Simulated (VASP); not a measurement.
Here is a VASP 6.6.1 calculation.

File INCAR:

```
SYSTEM = NiAu3
PREC = Accurate
ENCUT = 520
EDIFF = 1E-6
ISMEAR = 0
SIGMA = 0.1
LREAL = .False.
LASPH = .True.
NELM = 150
ALGO = Fast
ISIF = 2
LWAVE = .False.
LCHARG = .True.
ISPIN = 2
MAGMOM = 0.14 0 0 0
LORBIT = 11
LMAXMIX = 4
GGA = PE
LELF = .True.
LVHAR = .True.
NBANDS = 34
```

Contents of KPOINTS:

```
Automatic mesh
0
Gamma
  10 10 10
  0 0 0
```

Contents of POSCAR:

```
NiAu3
1.0
    4.2115197819      0.0000000000      0.0000000000
    0.0000000000      4.2115197819      0.0000000000
    0.0000000000      0.0000000000      4.2115197819
Ni Au
1 3
Direct
    0.0000000000      0.0000000000      0.0000000000
    0.0000000000      0.5000000000      0.5000000000
    0.5000000000      0.0000000000      0.5000000000
    0.5000000000      0.5000000000      0.0000000000
```

Potentials or basis: VASP PAW PBE potentials, release 64 (Ni, Au).

Run with:

```console
$ cat potpaw_PBE.64/Ni/POTCAR potpaw_PBE.64/Au/POTCAR > POTCAR
$ mpirun -np 1 vasp_std > vasp.out
```

(1) Predict the pressure.

(2) What does it give for the site moments?

## Answers

(1) -14.1 GPa.

(2) Ni +0.23; Au -0.01 μB.

Time and hardware: the PBE single point behind this (4 atoms in its input) took 95 s (wall time) on one MPI rank of Intel Xeon 6975P-C (Granite Rapids). The host was shared with other jobs, which can slow a run.
